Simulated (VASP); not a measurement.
Wanted: the native input for a VASP 6.6.1 run.

```yaml
Task: band structure
Functional: LDA
Potentials_or_basis: VASP PAW LDA potentials, release 64 (La, Sb)
Cutoff: 520 eV
k_mesh: 10 × 10 × 10
Occupations: methfessel-paxton, width 0.1 eV
Spin: no spin polarisation
Further_INCAR_settings: ALGO = Normal; EDIFF = 1e-06
```

The structure of LaSb lies in POSCAR:

```
LaSb                                    
1.0
    0.0000000000      3.2261452821      3.2261452821
    3.2261452821      0.0000000000      3.2261452821
    3.2261452821      3.2261452821      0.0000000000
  La              Sb            
     1     1
Direct
     0.0000000000000000    0.0000000000000000    0.0000000000000000
     0.5000000000000000    0.5000000000000000    0.5000000000000000
```

One way to write it, as run:

INCAR

```
PREC     = Accurate       # precision mode
ENCUT    = 520            # plane-wave cutoff, eV
EDIFF    = 1E-6           # SCF threshold, eV
ISMEAR   = 1              # smearing method
SIGMA    = 0.1            # smearing width, eV
LREAL    = False          # projectors in reciprocal space
LASPH    = True           # aspherical terms in the spheres
NELM     = 80             # most SCF steps
ALGO     = Normal         # electronic algorithm
ISIF     = 2              # what is computed and relaxed
LWAVE    = False          # write WAVECAR
LCHARG   = False          # write CHGCAR
LMAXMIX  = 6              # l up to which the mixer works
```

KPOINTS

```
Automatic mesh
0
Gamma
  10 10 10
```

KPOINTS_OPT

```
explicit points
202
Reciprocal
 0.0000000000  0.0000000000  0.0000000000 1
 0.0555555556  0.0000000000  0.0555555556 1
 0.1111111111  0.0000000000  0.1111111111 1
 0.1666666667  0.0000000000  0.1666666667 1
 0.2222222222  0.0000000000  0.2222222222 1
 0.2777777778  0.0000000000  0.2777777778 1
[... 194 lines left out ...]
 0.4872183200  0.0127816800  0.5000000000 1
 0.5127816800 -0.0127816800  0.5000000000 1
```

Potentials or basis: VASP PAW LDA potentials, release 64 (La, Sb).

The run is started by

```sh
$ cat potpaw_LDA.64/La/POTCAR potpaw_LDA.64/Sb/POTCAR > POTCAR
$ mpirun -np 1 vasp_std > vasp.out
```

It gave:

- Pressure: -1.3 GPa
- Band gap along the path: none (metal or under the smearing width)

Caveat: spin-orbit coupling is left out, which moves the levels of the heavy elements.

Wall time 64 s on 1 thread of Intel(R) Xeon(R) 6975P-C (Granite Rapids), on a shared host, peak memory 0.24 GiB.
